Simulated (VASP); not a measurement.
# Ga2Pt (Fm-3m) in VASP: a series of runs

The runs below take Ga2Pt through single point, with PBEsol+D3(BJ).

Everything below comes from runs of VASP 6.6.1. Logs are shortened: lines on timing, memory, paths and dates and some standing lists are left out, and cuts for length are marked.

### Step 1. The cell of the first run

Symmetry: Fm-3m, No. 225, cubic system. The conventional cell has a = 5.911 Å, b = 5.911 Å, c = 5.911 Å, α = 90.00°, β = 90.00°, γ = 90.00°. Within 3.4 Å of Ga (site symmetry -43m) lie 4 Pt at 2.56 Å and 6 Ga at 2.96 Å. Within 3.4 Å of Pt (site symmetry m-3m) lie 8 Ga at 2.56 Å.

### Step 2. Single point, PBEsol+D3(BJ)

Contents of INCAR:

```
SYSTEM = Ga2Pt
PREC     = Accurate       ! precision mode
ENCUT    = 520            ! plane-wave cutoff, eV
EDIFF    = 1E-6           ! SCF threshold, eV
ISMEAR   = 0              ! smearing method
SIGMA    = 0.1            ! smearing width, eV
LREAL    = .FALSE.        ! projectors in reciprocal space
LASPH    = .TRUE.         ! aspherical terms in the spheres
NELM     = 60             ! most SCF steps
ALGO     = Normal         ! electronic algorithm
ISIF     = 2              ! what is computed and relaxed
LWAVE    = .FALSE.        ! write WAVECAR
LCHARG   = .FALSE.        ! write CHGCAR
GGA      = PS             ! functional
IVDW     = 12             ! dispersion correction
NBANDS   = 25             ! bands
```

Contents of KPOINTS:

```
regular mesh
0
G
  10 10 10
  0 0 0
```

Contents of POSCAR:

```
Ga2Pt
1.0
    0.0000000000      2.9555000000      2.9555000000
    2.9555000000      0.0000000000      2.9555000000
    2.9555000000      2.9555000000      0.0000000000
Ga Pt
2 1
Direct
    0.2500000000      0.2500000000      0.2500000000
    0.7500000000      0.7500000000      0.7500000000
    0.0000000000      0.0000000000      0.0000000000
```

Potentials or basis: VASP PAW PBE potentials, release 64 (Ga_d, Pt).

The run is started by

```sh
cat potpaw_PBE.64/Ga_d/POTCAR potpaw_PBE.64/Pt/POTCAR > POTCAR
mpirun -np 1 vasp_std > vasp.out
```

OUTCAR:

```text
SYSTEM = Ga2Pt
   PREC = Accurate
   ENCUT = 520
   EDIFF = 1E-6
   ISMEAR = 0
   LREAL = .FALSE.
   LASPH = .TRUE.
   NELM = 60
   ISIF = 2
   GGA = PS
   IVDW = 12
 IVDW          = 12

 ion  position               nearest neighbor table
   1  0.250  0.250  0.250-   3 2.56   3 2.56   3 2.56   3 2.56
   2  0.750  0.750  0.750-   3 2.56   3 2.56   3 2.56   3 2.56
   3  0.000  0.000  0.000-   2 2.56   2 2.56   2 2.56   1 2.56   1 2.56   1 2.56   2 2.56   1 2.56

  LATTYP: Found a face centered cubic cell.
 ALAT       =     5.9110000000

  Lattice vectors:

 A1 = (   0.0000000000,   2.9555000000,   2.9555000000)
 A2 = (   2.9555000000,   0.0000000000,   2.9555000000)
 A3 = (   2.9555000000,   2.9555000000,   0.0000000000)

Analysis of symmetry for initial positions (statically):
=====================================================================
 Subroutine PRICEL returns:
 Original cell was already a primitive cell.

 Routine SETGRP: Setting up the symmetry group for a
 face centered cubic supercell.

 Subroutine GETGRP returns: Found 48 space group operations
 (whereof 48 operations were pure point group operations)
 out of a pool of 48 trial point group operations.

The static configuration has the point symmetry O_h .

Analysis of symmetry for dynamics (positions and initial velocities):
=====================================================================
 Subroutine PRICEL returns:
 Original cell was already a primitive cell.

 Routine SETGRP: Setting up the symmetry group for a
 face centered cubic supercell.

 Subroutine GETGRP returns: Found 48 space group operations
 (whereof 48 operations were pure point group operations)
 out of a pool of 48 trial point group operations.

The dynamic configuration has the point symmetry O_h .

 Subroutine INISYM returns: Found 48 space group operations
 (whereof 48 operations are pure point group operations),
 and found     1 'primitive' translations

----------------------------------------------------------------------------------------

                                     Primitive cell

  volume of cell :      51.6325

  direct lattice vectors                    reciprocal lattice vectors
     0.000000000  2.955500000  2.955500000    -0.169176112  0.169176112  0.169176112
     2.955500000  0.000000000  2.955500000     0.169176112 -0.169176112  0.169176112
     2.955500000  2.955500000  0.000000000     0.169176112  0.169176112 -0.169176112

  length of vectors
     4.179708184  4.179708184  4.179708184     0.293021622  0.293021622  0.293021622

  position of ions in fractional coordinates (direct lattice)
     0.250000000  0.250000000  0.250000000
     0.750000000  0.750000000  0.750000000
     0.000000000  0.000000000  0.000000000

  ion indices of the primitive-cell ions
   primitive index   ion index
                 1           1
                 2           2
                 3           3

----------------------------------------------------------------------------------------

 KPOINTS: regular mesh

Automatic generation of k-mesh.
 Grid dimensions read from file:
 generate k-points for:   10   10   10

 Generating k-lattice:

  Cartesian coordinates                     Fractional coordinates (reciprocal lattice)
    -0.016917611  0.016917611  0.016917611     0.100000000  0.000000000  0.000000000
     0.016917611 -0.016917611  0.016917611     0.000000000  0.100000000  0.000000000
     0.016917611  0.016917611 -0.016917611     0.000000000  0.000000000  0.100000000

  Length of vectors
     0.029302162  0.029302162  0.029302162

  Shift w.r.t. Gamma in fractional coordinates (k-lattice)
     0.000000000  0.000000000  0.000000000

 Subroutine IBZKPT returns following result:
 ===========================================

 Found     47 irreducible k-points:

 Following reciprocal coordinates:
            Coordinates               Weight
  0.000000  0.000000  0.000000      1.000000
  0.100000  0.000000  0.000000      8.000000
  0.200000  0.000000  0.000000      8.000000
  0.300000  0.000000  0.000000      8.000000
  0.400000  0.000000  0.000000      8.000000
  0.500000  0.000000  0.000000      4.000000
[... 16 lines left out ...]
  0.300000  0.300000  0.000000      6.000000
  0.400000  0.300000  0.000000     24.000000
 [... further k-points ...]
   k-points           NKPTS =     47   k-points in BZ     NKDIM =     47   number of bands    NBANDS=     25
   number of dos      NEDOS =    301   number of ions     NIONS =      3
   total plane-waves  NPLWV =  32768
   dimension x,y,z NGX =    32 NGY =   32 NGZ =   32
   dimension x,y,z NGXF=    64 NGYF=   64 NGZF=   64
   ions per type =               2   1
   NGX,Y,Z   is equivalent  to a cutoff of  12.73, 12.73, 12.73 a.u.
   NGXF,Y,Z  is equivalent  to a cutoff of  25.46, 25.46, 25.46 a.u.
 SYSTEM =  Ga2Pt
   PREC   = accura    normal or accurate (medium, high low for compatibility)
   ISTART =      0    job   : 0-new  1-cont  2-samecut
   ICHARG =      2    charge: 1-file 2-atom 10-const
   ISPIN  =      1    spin polarized calculation?
   LNONCOLLINEAR =      F non collinear calculations
   LSORBIT =      F    spin-orbit coupling
   LASPH  =      T    aspherical Exc in radial PAW
   ENCUT  =  520.0 eV  38.22 Ry    6.18 a.u.   7.77  7.77  7.77*2*pi/ulx,y,z
   NELM   =     60;   NELMIN=  2; NELMDL= -5     # of ELM steps
   EDIFF  = 0.1E-05   stopping-criterion for ELM
   LREAL  =      F    real-space projection
   EDIFFG = 0.1E-04   stopping-criterion for IOM
   NSW    =      0    number of steps for IOM
   IBRION =     -1    ionic relax: 0-MD 1-quasi-New 2-CG
   NFREE  =      0    steps in history (QN), initial steepest desc. (CG)
   ISIF   =      2    stress and relaxation
   ISYM   =      2    0-nonsym 1-usesym 2-fastsym
   POTIM  = 0.5000    time-step for ionic-motion
   TEBEG  =    0.0;   TEEND  =   0.0 temperature during run
   PSTRESS=    0.0 pullay stress
   NELECT =      36.0000    total number of electrons
   NUPDOWN=      -1.0000    fix difference up-down
   EMIN   =  10.00;   EMAX   =-10.00  energy-range for DOS
   EFERMI =   0.00;   METHOD = LEGACY
   ISMEAR =     0;   SIGMA  =   0.10  broadening in eV -4-tet -1-fermi 0-gaus
   EFERMI_NEDOS =   21; number of points for ismear=-14 and -15
   IALGO  =     38    algorithm
   IMIX   =      4    mixing-type and parameters
     AMIX     =   0.40;   BMIX     =  1.00
     AMIX_MAG =   1.60;   BMIX_MAG =  1.00
  volume/ion in A,a.u.               =      17.21       116.14
  Fermi-wavevector in a.u.,A,eV,Ry     =   1.451670  2.743259 28.672198  2.107347
  Thomas-Fermi vector in A             =   2.569141
   LORBIT       =      0    0 simple, 1 ext, 2 COOP (PROOUT), +10 PAW based schemes
   GGA     = PS    functional components
   LHFCALC =     F    Hartree Fock is set to
   AEXX    =    0.0000 exact exchange contribution
   IVDW    =    12    specifies the selected vdW correction
   LEPSILON=     F    determine dielectric tensor
   LRPA    =     F    only Hartree local field effects (RPA)
 non-spin polarized calculation
 Gauss-broadening in eV      SIGMA  =   0.10
  energy-cutoff  :      520.00
  volume of cell :       51.63
 maximum number of plane-waves:      1411
   NGX = 15   NGY = 15   NGZ = 15

 number of electron      36.0000021 magnetization

 Free energy of the ion-electron system (eV)
  ---------------------------------------------------
  ext. energy  EPLUGINS =         0.00000000
  ---------------------------------------------------
  free energy    TOTEN  =       -15.40573554 eV

  energy without entropy =      -15.40045228  energy(sigma->0) =      -15.40309391

 E-fermi :   7.1122     XC(G=0): -11.8164

 val. band max:        7.0975720042   @ k =   0.2000   0.0000   0.0000
 cond. band min:       7.1532845010   @ k =   0.3000   0.2000   0.1000
 fundamental gap:      0.0557124967
 Fermi energy:         7.1121647510

 k-point     1 :       0.0000    0.0000    0.0000
  band No.  band energies     occupation
      1      -7.8801      2.00000
      2      -7.8801      2.00000
      3      -7.7749      2.00000
      4      -7.7749      2.00000
      5      -7.7749      2.00000
      6      -7.6005      2.00000
[... 17 lines left out ...]
     24      13.3122      0.00000
     25      13.3122      0.00000

 k-point     2 :       0.1000    0.0000    0.0000
  band No.  band energies     occupation
      1      -7.8697      2.00000
      2      -7.8697      2.00000
      3      -7.7777      2.00000
      4      -7.7707      2.00000
      5      -7.7707      2.00000
      6      -7.6044      2.00000
[... 17 lines left out ...]
     24      13.6822      0.00000
     25      13.7114      0.00000

 k-point     3 :       0.2000    0.0000    0.0000
  band No.  band energies     occupation
      1      -7.8397      2.00000
      2      -7.8397      2.00000
      3      -7.7802      2.00000
      4      -7.7585      2.00000
      5      -7.7585      2.00000
      6      -7.6160      2.00000
[... 17 lines left out ...]
     24      14.3652      0.00000
     25      14.8254      0.00000

 k-point     4 :       0.3000    0.0000    0.0000
  band No.  band energies     occupation
      1      -7.7936      2.00000
      2      -7.7936      2.00000
      3      -7.7727      2.00000
      4      -7.7396      2.00000
      5      -7.7396      2.00000
      6      -7.6342      2.00000
[... 17 lines left out ...]
     24      15.2017      0.00000
     25      16.1602      0.00000
[... 477 lines left out ...]
 k-point    22 :      -0.2000    0.2000    0.0000
  band No.  band energies     occupation
      1      -7.8230      2.00000
      2      -7.7847      2.00000
      3      -7.7471      2.00000
      4      -7.7374      2.00000
      5      -7.7159      2.00000
      6      -7.6619      2.00000
[... 17 lines left out ...]
     24      15.1212      0.00000
     25      15.1794      0.00000

 k-point    23 :       0.3000    0.3000    0.0000
  band No.  band energies     occupation
      1      -7.8495      2.00000
      2      -7.8281      2.00000
      3      -7.7267      2.00000
      4      -7.7252      2.00000
      5      -7.7252      2.00000
      6      -7.6577      2.00000
[... 17 lines left out ...]
     24      15.3321      0.00000
     25      18.6913      0.00000

 k-point    24 :       0.4000    0.3000    0.0000
  band No.  band energies     occupation
      1      -7.8351      2.00000
      2      -7.8313      2.00000
      3      -7.7119      2.00000
      4      -7.7108      2.00000
      5      -7.7002      2.00000
      6      -7.6899      2.00000
[... 17 lines left out ...]
     24      15.8511      0.00000
     25      19.2005      0.00000

 [... further k-points ...]

------------------------ aborting loop because EDIFF is reached ----------------------------------------

 Edisp (eV)   -1.27227

 E8    (eV) :    -0.8770

  FORCE on cell =-STRESS in cart. coord.  units (eV):
  Direction    XX          YY          ZZ          XY          YZ          ZX
  --------------------------------------------------------------------------------------
  -------------------------------------------------------------------------------------
  Total      -1.03926    -1.03926    -1.03926    -0.00000     0.00000    -0.00000
  in kB     -32.24869   -32.24869   -32.24869    -0.00000     0.00000    -0.00000
  external pressure =      -32.25 kB  Pullay stress =        0.00 kB

 VOLUME and BASIS-vectors are now :
 -----------------------------------------------------------------------------
  energy-cutoff  :      520.00
  volume of cell :       51.63
      direct lattice vectors                 reciprocal lattice vectors
     0.000000000  2.955500000  2.955500000    -0.169176112  0.169176112  0.169176112
     2.955500000  0.000000000  2.955500000     0.169176112 -0.169176112  0.169176112
     2.955500000  2.955500000  0.000000000     0.169176112  0.169176112 -0.169176112

 POSITION                                       TOTAL-FORCE (eV/Angst)
 -----------------------------------------------------------------------------------
      1.47775      1.47775      1.47775         0.000000      0.000000      0.000000
      4.43325      4.43325      4.43325        -0.000000     -0.000000     -0.000000
      0.00000      0.00000      0.00000        -0.000000     -0.000000     -0.000000
 -----------------------------------------------------------------------------------
    total drift:                               -0.000000     -0.000000      0.000000

  FREE ENERGIE OF THE ION-ELECTRON SYSTEM (eV)
  ---------------------------------------------------
  free  energy   TOTEN  =       -16.6780055188 eV

  energy  without entropy=      -16.6727222580  energy(sigma->0) =      -16.67536389
```

It took 54 s on 1 thread of Intel Xeon 8259CL, shared host; peak memory 0.22 GiB.

Results:

```yaml
Free_energy: -16.6780 eV
Pressure: -3.2 GPa
Band_gap_on_the_k_mesh: zero (bands 18 and 19 overlap by 7.06 eV)
Dispersion_energy_per_atom: -0.424 eV
```

Caveat: three body term missing; the cell stands under tension; the PAW data sets were made with another functional, which shifts forces and pressure a little; spin-orbit coupling is left out, which moves the levels of the heavy elements.

### Step 3. Single point, PBEsol+D3(BJ)

Contents of INCAR:

```
PREC = Accurate
ENCUT = 520
EDIFF = 1E-7
ISMEAR = 0
SIGMA = 0.1
LREAL = F
LASPH = T
NELM = 60
ALGO = Normal
ISIF = 2
LWAVE = F
LCHARG = T
GGA = PS
IVDW = 12
LELF = T
LVHAR = T
NBANDS = 25
```

Contents of KPOINTS:

```
regular mesh
0
Gamma
  10 10 10
```

POSCAR is that of step 2.

Potentials or basis: VASP PAW PBE potentials, release 64 (Ga_d, Pt).

The run is started by

```sh
cat potpaw_PBE.64/Ga_d/POTCAR potpaw_PBE.64/Pt/POTCAR > POTCAR
mpirun -np 1 vasp_std > vasp.out
```

Wall time 56 s (1 thread of Intel Xeon 8259CL, shared host); peak memory 0.22 GiB.

The run converged. Its results:

* Free energy: -16.6780 eV
* Pressure: -3.2 GPa
* Band gap on the k mesh: zero (bands 18 and 19 overlap by 7.06 eV)
* Dispersion energy per atom: -0.424 eV

Levels at points of the mesh, in eV from the Fermi level:
| k point | band 16 | band 17 | band 18 | band 19 | band 20 | band 21 |
| --- | --- | --- | --- | --- | --- | --- |
| (0.00, 0.00, 0.00) | -3.32 | 0.13 | 5.20 | 5.20 | 5.20 | 5.22 |
| (0.50, 0.00, 0.00) | -3.21 | -3.21 | 1.26 | 1.26 | 2.98 | 4.10 |
| (0.50, 0.50, 0.00) | -3.12 | -2.87 | -1.86 | -1.86 | 1.93 | 4.18 |

Caveat: three body term missing; the cell stands under tension; the PAW data sets were made with another functional, which shifts forces and pressure a little; spin-orbit coupling is left out, which moves the levels of the heavy elements.
